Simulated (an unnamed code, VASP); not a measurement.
## Cross-check of TiO2 (amorphous TiO2.00) between VASP and the unnamed code

One calculation is typed for both programs; each brings its own data sets. How far apart do they land? Of the first pair: The structure shown is the start of the unnamed-code relaxation below; VASP solves that cell, so the two are compared at the walk's first step.

Calculated with the unnamed code; plane waves, with VASP 6.6.1 beside it; PBE.

## Step 1: Starting point

The cell holds 72 atoms: 24 Ti and 48 O. Its edges and angles: a = 9.643 Å, b = 9.643 Å, c = 9.643 Å, α = 90.0°, β = 90.0°, γ = 90.0°. 72 atoms (24 Ti, 48 O) packed at random and pushed apart as soft spheres at 3.55 g/cm^3; MD (Langevin at fixed volume unless said) with the MACE-MP-0b2 small potential (Batatia et al., arXiv:2401.00096), steps of 2 fs: 0.7 ps at 3200 K, 3200 to 1920 K in 0.7 ps, 1920 to 300 K in 2 ps; then atoms relaxed.

## Step 2: unnamed code: relaxation, PBE

The unnamed code runs on its default PAW (the set named soft_2) files.

The two programs are compared at the cell with which this relaxation starts, whose forces are those of its first step.

input.yaml

```yaml
crystal:
  lattice:
    - [9.64264, 0.0, 0.0]
    - [0.0, 9.64264, 0.0]
    - [0.0, 0.0, 9.64264]
  atoms:
    - { symbol: Ti, position: [0.93446, 0.16808, 0.38004] }
    - { symbol: Ti, position: [0.80704, 0.97343, 0.06029] }
    - { symbol: Ti, position: [0.10302, 0.99097, 0.17268] }
    - { symbol: Ti, position: [0.50887, 0.8248, 0.51416] }
    - { symbol: Ti, position: [0.79438, 0.01832, 0.66435] }
    - { symbol: Ti, position: [0.53142, 0.19587, 0.57575] }
    - { symbol: Ti, position: [0.66035, 0.39051, 0.3062] }
    - { symbol: Ti, position: [0.16704, 0.24808, 0.6292] }
    - { symbol: Ti, position: [0.52717, 0.95834, 0.82885] }
    - { symbol: Ti, position: [0.59764, 0.32714, 0.85674] }
    - { symbol: Ti, position: [0.88481, 0.31774, 0.73557] }
    - { symbol: Ti, position: [0.87251, 0.68591, 0.7159] }
    - { symbol: Ti, position: [0.23744, 0.00729, 0.45511] }
    - { symbol: Ti, position: [0.86088, 0.61216, 0.10514] }
    - { symbol: Ti, position: [0.24657, 0.71267, 0.68927] }
    - { symbol: Ti, position: [0.61916, 0.54364, 0.63023] }
    - { symbol: Ti, position: [0.34279, 0.17076, 0.97682] }
    - { symbol: Ti, position: [0.54185, 0.89005, 0.2184] }
    - { symbol: Ti, position: [0.07497, 0.99312, 0.80653] }
    - { symbol: Ti, position: [0.50152, 0.52884, 0.05818] }
    - { symbol: Ti, position: [0.06845, 0.69602, 0.39587] }
    - { symbol: Ti, position: [0.15979, 0.47323, 0.92987] }
    - { symbol: Ti, position: [0.35965, 0.499, 0.415] }
    - { symbol: Ti, position: [0.3281, 0.78207, 0.98967] }
    - { symbol: O, position: [0.46273, 0.45871, 0.25533] }
    - { symbol: O, position: [0.92628, 0.12175, 0.77191] }
    - { symbol: O, position: [0.57222, 0.52224, 0.87468] }
    - { symbol: O, position: [0.34512, 0.1424, 0.55613] }
    - { symbol: O, position: [0.91587, 0.05875, 0.20904] }
    - { symbol: O, position: [0.22522, 0.60302, 0.34383] }
    - { symbol: O, position: [0.19913, 0.82812, 0.1102] }
    - { symbol: O, position: [0.2545, 0.54765, 0.76346] }
    - { symbol: O, position: [0.42692, 0.96645, 0.99664] }
    - { symbol: O, position: [0.49737, 0.31578, 0.02159] }
    - { symbol: O, position: [0.64816, 0.03045, 0.15576] }
    - { symbol: O, position: [0.30765, 0.83862, 0.54299] }
    - { symbol: O, position: [0.86749, 0.65955, 0.89212] }
    - { symbol: O, position: [0.21726, 0.12495, 0.82777] }
    - { symbol: O, position: [0.12227, 0.04097, 0.6063] }
    - { symbol: O, position: [0.93082, 0.63633, 0.28664] }
    - { symbol: O, position: [0.41695, 0.95309, 0.34752] }
    - { symbol: O, position: [0.10421, 0.87721, 0.35119] }
    - { symbol: O, position: [0.92279, 0.87681, 0.71118] }
    - { symbol: O, position: [0.70032, 0.50904, 0.138] }
    - { symbol: O, position: [0.58164, 0.98496, 0.61741] }
    - { symbol: O, position: [0.71053, 0.96583, 0.87449] }
    - { symbol: O, position: [0.71918, 0.21055, 0.66129] }
    - { symbol: O, position: [0.66309, 0.5055, 0.4491] }
    - { symbol: O, position: [0.99467, 0.27483, 0.5472] }
    - { symbol: O, position: [0.51819, 0.3742, 0.6642] }
    - { symbol: O, position: [0.05849, 0.67435, 0.59178] }
    - { symbol: O, position: [0.23413, 0.32704, 0.00309] }
    - { symbol: O, position: [0.42813, 0.7957, 0.78986] }
    - { symbol: O, position: [0.00383, 0.97977, 0.98957] }
    - { symbol: O, position: [0.07229, 0.35935, 0.77757] }
    - { symbol: O, position: [0.56935, 0.24213, 0.40206] }
    - { symbol: O, position: [0.78206, 0.32201, 0.89925] }
    - { symbol: O, position: [0.61879, 0.7954, 0.36711] }
    - { symbol: O, position: [0.44411, 0.62684, 0.54733] }
    - { symbol: O, position: [0.81095, 0.49196, 0.67149] }
    - { symbol: O, position: [0.83223, 0.30998, 0.30815] }
    - { symbol: O, position: [0.79495, 0.79983, 0.11231] }
    - { symbol: O, position: [0.24664, 0.09784, 0.12214] }
    - { symbol: O, position: [0.17387, 0.81549, 0.83426] }
    - { symbol: O, position: [0.01866, 0.51881, 0.04468] }
    - { symbol: O, position: [0.68571, 0.72856, 0.64704] }
    - { symbol: O, position: [0.498, 0.73218, 0.1023] }
    - { symbol: O, position: [0.84222, 0.03643, 0.4848] }
    - { symbol: O, position: [0.12791, 0.13255, 0.34575] }
    - { symbol: O, position: [0.25711, 0.37888, 0.51641] }
    - { symbol: O, position: [0.31727, 0.5828, 0.01223] }
    - { symbol: O, position: [0.48814, 0.15331, 0.81506] }
kpoints:
  mp_grid: { grid: [1, 1, 1] }
hamiltonian:
  xc: pbe
scf:
  occupations: { method: fermi_dirac, width: 0.1 }
output:
  forces: true
relax:
  f_tol: 0.04
  max_steps: 250
  cell: {}
```

Run with:

```bash
$ dft run input.yaml --threads 4 --pin off --max-ram 8192MiB --backend cpu --events-out ev --progress --plain --runs-dir out
```

Numbers of over 12 decimals in the logs are rounded to 6 here.

What it wrote:

```text
Engine: dft, aarch64-unknown-linux-gnu
Pseudopotentials: kind: paw
Pseudopotential: Ti, paw, valence charge 12, recommended cutoff 420 eV (normal), Ti.paw
Pseudopotential: O, paw, valence charge 6, recommended cutoff 420 eV (normal), O.paw
Functional definition: PBE
  parameter kappa = 0.804
  parameter beta = 0.066725
  exchange = pbe_x(kappa = kappa, mu = beta*pi^2/3)
  correlation = pbe_c(beta = beta)
Crystal: 72 atoms, lattice volume = 896.578 Å³
Basis set: ecut = 420 eV, 17461 PW (Γ), exchange–correlation on 144×144×144 points (8 copies of the dense FFT grid, shifted against one another)
Bands: 360, of which v1, the nominal top of the filled ones, is band 288 counted from 1 (287 counted from 0)
Symmetry: 1 space group operations
Space group: P1 (ITA 1), of the structure as read, at distance tolerance 9.6e-5 Å
k-points: 1
Non-local potential: Ti, projectors of the file, l = 0: 3, l = 1: 2, l = 2: 3, l = 3: 1
Non-local potential: O, projectors of the file, l = 0: 2, l = 1: 2, l = 2: 1
PAW form: soft (Blöchl's): semilocal exchange-correlation on the pseudo side does not see the compensation charge
PAW one-centre angular grid: Ti, 590 points (default); XC on 64 Gauss nodes
PAW one-centre angular grid: O, 110 points (default); XC on 64 Gauss nodes
Initial density: superposition of atomic densities (neutral atoms: chi_scale 0, normalization atom), corrected by the library's trained network
Initial wavefunctions: pseudopotential atomic-orbital guess
Functional: x = pbe(κ = 0.804, μ = 0.219515), c = pbe(β = 0.066725)
SCF iter   1: F=—  HF=-87318.191285 eV  |F-HF|=—  |Δ(HF+E_count)|=         —  Δρ=5.23e-3  dr2=2.22e-1  ethr=1.77e-3  ⟨swp⟩=4.0  Hψ=1353  notcnv=0
preconditioner: auto → Resta (q_TF=auto, 2.534 Å⁻¹)  ε∞=7.4  [insulator: Δε(μ)=2.391 eV  Ē_g=9.588 eV  σ=0.100 eV  W_gap=1.00  n_scr=250 (ndim 8)  ℏωp=24.3 eV  f_vac=0.128  D(μ)=0.00/eV (n_scr^D=0)  ε∞_Penn≈7.4]
SCF iter   2: F=—  HF=-87318.173047 eV  |F-HF|=—  |Δ(HF+E_count)|=   1.82e-2  Δρ=2.72e-3  dr2=4.07e-2  ethr=3.86e-5  ⟨swp⟩=2.0  Hψ=523  notcnv=0
SCF iter   3: F=—  HF=-87318.174629 eV  |F-HF|=—  |Δ(HF+E_count)|=   1.58e-3  Δρ=1.40e-3  dr2=1.73e-2  ethr=7.07e-6  ⟨swp⟩=2.0  Hψ=498  notcnv=0
SCF iter   4: F=—  HF=-87318.175227 eV  |F-HF|=—  |Δ(HF+E_count)|=   5.98e-4  Δρ=5.38e-4  dr2=3.76e-3  ethr=2.99e-6  ⟨swp⟩=2.0  Hψ=504  notcnv=0
SCF iter   5: F=—  HF=-87318.175014 eV  |F-HF|=—  |Δ(HF+E_count)|=   2.13e-4  Δρ=2.40e-4  dr2=7.12e-4  ethr=6.53e-7  ⟨swp⟩=2.0  Hψ=504  notcnv=0
SCF iter   6: F=—  HF=-87318.175085 eV  |F-HF|=—  |Δ(HF+E_count)|=   7.10e-5  Δρ=1.49e-4  dr2=2.72e-4  ethr=1.24e-7  ⟨swp⟩=2.0  Hψ=504  notcnv=0
SCF iter   7: F=—  HF=-87318.175085 eV  |F-HF|=—  |Δ(HF+E_count)|=   4.43e-7  Δρ=6.78e-5  dr2=5.52e-5  ethr=4.71e-8  ⟨swp⟩=2.0  Hψ=498  notcnv=0
SCF iter   8: F=—  HF=-87318.176688 eV  |F-HF|=—  |Δ(HF+E_count)|=   1.60e-3  Δρ=3.22e-5  dr2=1.32e-5  ethr=9.59e-9  ⟨swp⟩=2.0  Hψ=510  notcnv=0
SCF iter   9: F=—  HF=-87318.176692 eV  |F-HF|=—  |Δ(HF+E_count)|=   4.72e-6  Δρ=2.06e-5  dr2=5.04e-6  ethr=2.29e-9  ⟨swp⟩=2.0  Hψ=515  notcnv=0
SCF iter  10: F=—  HF=-87318.176693 eV  |F-HF|=—  |Δ(HF+E_count)|=   7.98e-7  Δρ=9.50e-6  dr2=1.20e-6  ethr=8.74e-10  ⟨swp⟩=2.0  Hψ=515  notcnv=0
SCF iter  11: F=—  HF=-87318.176693 eV  |F-HF|=—  |Δ(HF+E_count)|=   2.19e-7  Δρ=5.02e-6  dr2=3.13e-7  ethr=2.08e-10  ⟨swp⟩=2.0  Hψ=494  notcnv=0
SCF iter  12: F=-87318.176693 eV  HF=-87318.176693 eV  |F-HF|=1.75e-9  |Δ(HF+E_count)|=   1.02e-7  Δρ=3.00e-6  dr2=9.77e-8  ethr=1.74e-11  ⟨swp⟩=4.0  Hψ=1066  notcnv=0
SCF 1 converged in 12 iterations: F = -87318.176693 eV  dr2 = 9.77e-8
  greatest PAW one-centre occupation: 0.999 electrons in one spin orbital (limit 2), on the Ti atom at site 18 (counted from 0), in its partial waves of l = 0
relax step   1: F+E_penalty+E_count = -87318.17669343 eV  Δ(F+E_penalty+E_count) = +0.000e0 eV  max|allowed force component| = 5.625e-1 eV/Å  Δτ_max = 0.0000 Å  P = +0.665 GPa  Ω = 896.578 Å³  (12 SCF iters, dr2 threshold 1.00e-7 eV, accepted)
Crystal: 72 atoms, lattice volume = 906.760 Å³
Basis set: ecut = 420 eV, 17691 PW (Γ), exchange–correlation on 144×144×144 points (8 copies of the dense FFT grid, shifted against one another)
Initial density: handed on by an earlier stage of this run
Initial wavefunctions: those handed on with the density
iter 1 solved again at ethr=3.46e-5 eV; its pass at ethr=3.10e-3 eV (dr2=1.99e-1 eV) is discarded
SCF iter   1: F=—  HF=-87318.562736 eV  |F-HF|=—  |Δ(HF+E_count)|=         —  Δρ=6.07e-3  dr2=2.00e-1  ethr=3.46e-5  ⟨swp⟩=2.0  Hψ=1962  notcnv=0
preconditioner: auto → Resta (q_TF=auto, 2.530 Å⁻¹)  ε∞=7.4  [insulator: Δε(μ)=2.369 eV  Ē_g=9.570 eV  σ=0.100 eV  W_gap=1.00  n_scr=250 (ndim 8)  ℏωp=24.2 eV  f_vac=0.137  D(μ)=0.00/eV (n_scr^D=0)  ε∞_Penn≈7.4]
[...]
atom  31  O      0.00073672    -0.00436516     0.00279015
  atom  32  O     -0.00144066     0.01120479     0.00048493
  atom  33  O     -0.00154237    -0.00023223     0.00226215
  atom  34  O     -0.00703862     0.00723155    -0.00275821
  atom  35  O      0.00398342    -0.00022603     0.00335299
  atom  36  O      0.00009860     0.00097968    -0.00371052
  atom  37  O     -0.00252788     0.00530530    -0.00240835
  atom  38  O      0.00482386    -0.00062597     0.00204056
  atom  39  O     -0.00580889    -0.00584529     0.01223126
  atom  40  O     -0.00003472     0.00609959     0.01225474
  atom  41  O      0.00674812    -0.00311000    -0.00332649
  atom  42  O      0.00594395     0.00339745     0.00139570
  atom  43  O      0.00428221    -0.00242420     0.00253528
  atom  44  O      0.00054908     0.00210637    -0.00486168
  atom  45  O     -0.00508651     0.00552978     0.00386934
  atom  46  O      0.00417501    -0.00100642     0.00191355
  atom  47  O      0.00543920     0.00443417     0.00273464
  atom  48  O     -0.00466873     0.00909534     0.00758516
  atom  49  O     -0.00725559     0.00558029    -0.00724583
  atom  50  O     -0.00076004     0.00254065     0.00296636
  atom  51  O      0.01604613     0.00272552    -0.02450526
  atom  52  O     -0.00437129     0.00178339     0.00329336
  atom  53  O     -0.00921010    -0.00679703    -0.00127253
  atom  54  O     -0.01032317    -0.00462671     0.00113765
[...]
atom  65  O      0.01011577    -0.01179080    -0.00697926
  atom  66  O     -0.01217993    -0.00463813    -0.00596976
  atom  67  O     -0.00121658     0.00709886     0.00775040
  atom  68  O      0.00290281    -0.00188977    -0.00293111
  atom  69  O      0.00411261    -0.00920140     0.00347241
  atom  70  O      0.00720752    -0.00141097    -0.00695099
  atom  71  O      0.00524660    -0.00061361     0.00746645
  atom  72  O      0.00011151    -0.01388595     0.00558300
  max |Σ_I F_I| component: 1.92e-6 eV/Å
--- Stress (GPa, compression-positive) ---
        0.005749      -0.007840      -0.007295
       -0.007840       0.003391       0.018986
       -0.007295       0.018986       0.022970
  P = ⅓ Tr σ = 0.0107 GPa (0.107 kbar)
--- Relaxed structure (39 steps of the walk, 35 accepted, 3 SCFs on fresh bases) ---
  F+E_penalty+E_count = -87320.90891035 eV   max|allowed force component| = 2.451e-2 eV/Å   (the final SCF, on the basis selected at the relaxed cell)
  cell:  # Å, volume = 971.0500 Å³
    - [9.632649, -0.242722, 0.00312481]
    - [-0.242722, 10.036443, 0.232428]
    - [0.00312481, 0.232428, 10.055731]
  atoms:
    - { symbol: Ti, position: [0.942617, 0.156025, 0.375329] }
    - { symbol: Ti, position: [0.809273, 0.953753, 0.063321] }
    - { symbol: Ti, position: [0.126984, 1.003457, 0.207970] }
    - { symbol: Ti, position: [0.544377, 0.786989, 0.551296] }
    - { symbol: Ti, position: [0.786436, 0.023087, 0.642595] }
    - { symbol: Ti, position: [0.499188, 0.232947, 0.608683] }
    - { symbol: Ti, position: [0.691182, 0.411008, 0.302354] }
    - { symbol: Ti, position: [0.145003, 0.270401, 0.658199] }
    - { symbol: Ti, position: [0.522341, 0.978189, 0.832593] }
    - { symbol: Ti, position: [0.565588, 0.354995, 0.897622] }
    - { symbol: Ti, position: [0.843160, 0.304815, 0.743087] }
    - { symbol: Ti, position: [0.875940, 0.680843, 0.703765] }
    - { symbol: Ti, position: [0.260547, -0.020025, 0.467138] }
    - { symbol: Ti, position: [0.897651, 0.601757, 0.082016] }
    - { symbol: Ti, position: [0.252435, 0.778726, 0.706096] }
    - { symbol: Ti, position: [0.650942, 0.504924, 0.576700] }
    - { symbol: Ti, position: [0.316620, 0.176465, 0.955399] }
    - { symbol: Ti, position: [0.523460, 0.902515, 0.237382] }
    - { symbol: Ti, position: [0.044400, 0.986162, 0.801880] }
    - { symbol: Ti, position: [0.451942, 0.580309, 0.094081] }
    - { symbol: Ti, position: [0.073628, 0.679431, 0.392384] }
    - { symbol: Ti, position: [0.154971, 0.487097, 0.893266] }
    - { symbol: Ti, position: [0.373066, 0.473428, 0.431024] }
    - { symbol: Ti, position: [0.294206, 0.811757, 0.997001] }
    - { symbol: O, position: [0.466872, 0.480157, 0.254529] }
    - { symbol: O, position: [0.923889, 0.130101, 0.732726] }
    - { symbol: O, position: [0.552148, 0.522289, 0.959208] }
    - { symbol: O, position: [0.396583, 0.102962, 0.533067] }
    - { symbol: O, position: [0.942630, 0.041846, 0.214267] }
    - { symbol: O, position: [0.222586, 0.563012, 0.394054] }
    - { symbol: O, position: [0.175506, 0.851463, 0.116555] }
    - { symbol: O, position: [0.209435, 0.606738, 0.749295] }
    - { symbol: O, position: [0.391078, 0.985847, 0.975397] }
    - { symbol: O, position: [0.477664, 0.253355, 0.029135] }
    - { symbol: O, position: [0.659715, 0.00907805, 0.168413] }
    - { symbol: O, position: [0.355392, 0.815747, 0.540200] }
    - { symbol: O, position: [0.911901, 0.642362, 0.870713] }
    - { symbol: O, position: [0.186979, 0.133685, 0.791676] }
    - { symbol: O, position: [0.159701, -0.060909, 0.623052] }
    - { symbol: O, position: [0.980026, 0.635908, 0.244202] }
    - { symbol: O, position: [0.372845, 0.977641, 0.295337] }
    - { symbol: O, position: [0.133542, 0.850873, 0.363762] }
    - { symbol: O, position: [0.888995, 0.878815, 0.716037] }
    - { symbol: O, position: [0.750036, 0.495945, 0.143506] }
    - { symbol: O, position: [0.602831, 0.942018, 0.650152] }
    - { symbol: O, position: [0.687586, 0.977377, 0.906458] }
    - { symbol: O, position: [0.702506, 0.202713, 0.637416] }
    - { symbol: O, position: [0.749331, 0.531922, 0.412535] }
[...]
- { symbol: O, position: [0.031717, 0.483310, 0.030471] }
    - { symbol: O, position: [0.684470, 0.683799, 0.642921] }
    - { symbol: O, position: [0.472071, 0.762541, 0.118084] }
    - { symbol: O, position: [0.846220, 0.029463, 0.474149] }
    - { symbol: O, position: [0.144176, 0.101945, 0.366617] }
    - { symbol: O, position: [0.308387, 0.344367, 0.573481] }
    - { symbol: O, position: [0.285400, 0.611446, 0.013285] }
    - { symbol: O, position: [0.476579, 0.159099, 0.792716] }
```

Wall time 8.3 min (4 threads of Arm Neoverse V1, shared host); peak memory 1.3 GiB.

(Continued in part 2 of 2.)

[Lines on the potential files, build, host, timing and source positions are cut from VASP's logs without a mark.]

[Logs are printed without paths, hosts, clocks, repeated set-up lines and the standing remarks that a program may print on its own settings, such as how far it seeks lower states.]

[Hosts, paths, dates, database ids (printed as entryN), source tags and the programs' standing remarks are cut or masked in the printed files.]

[VASP runs that did not converge can be left out without a line of their own.]
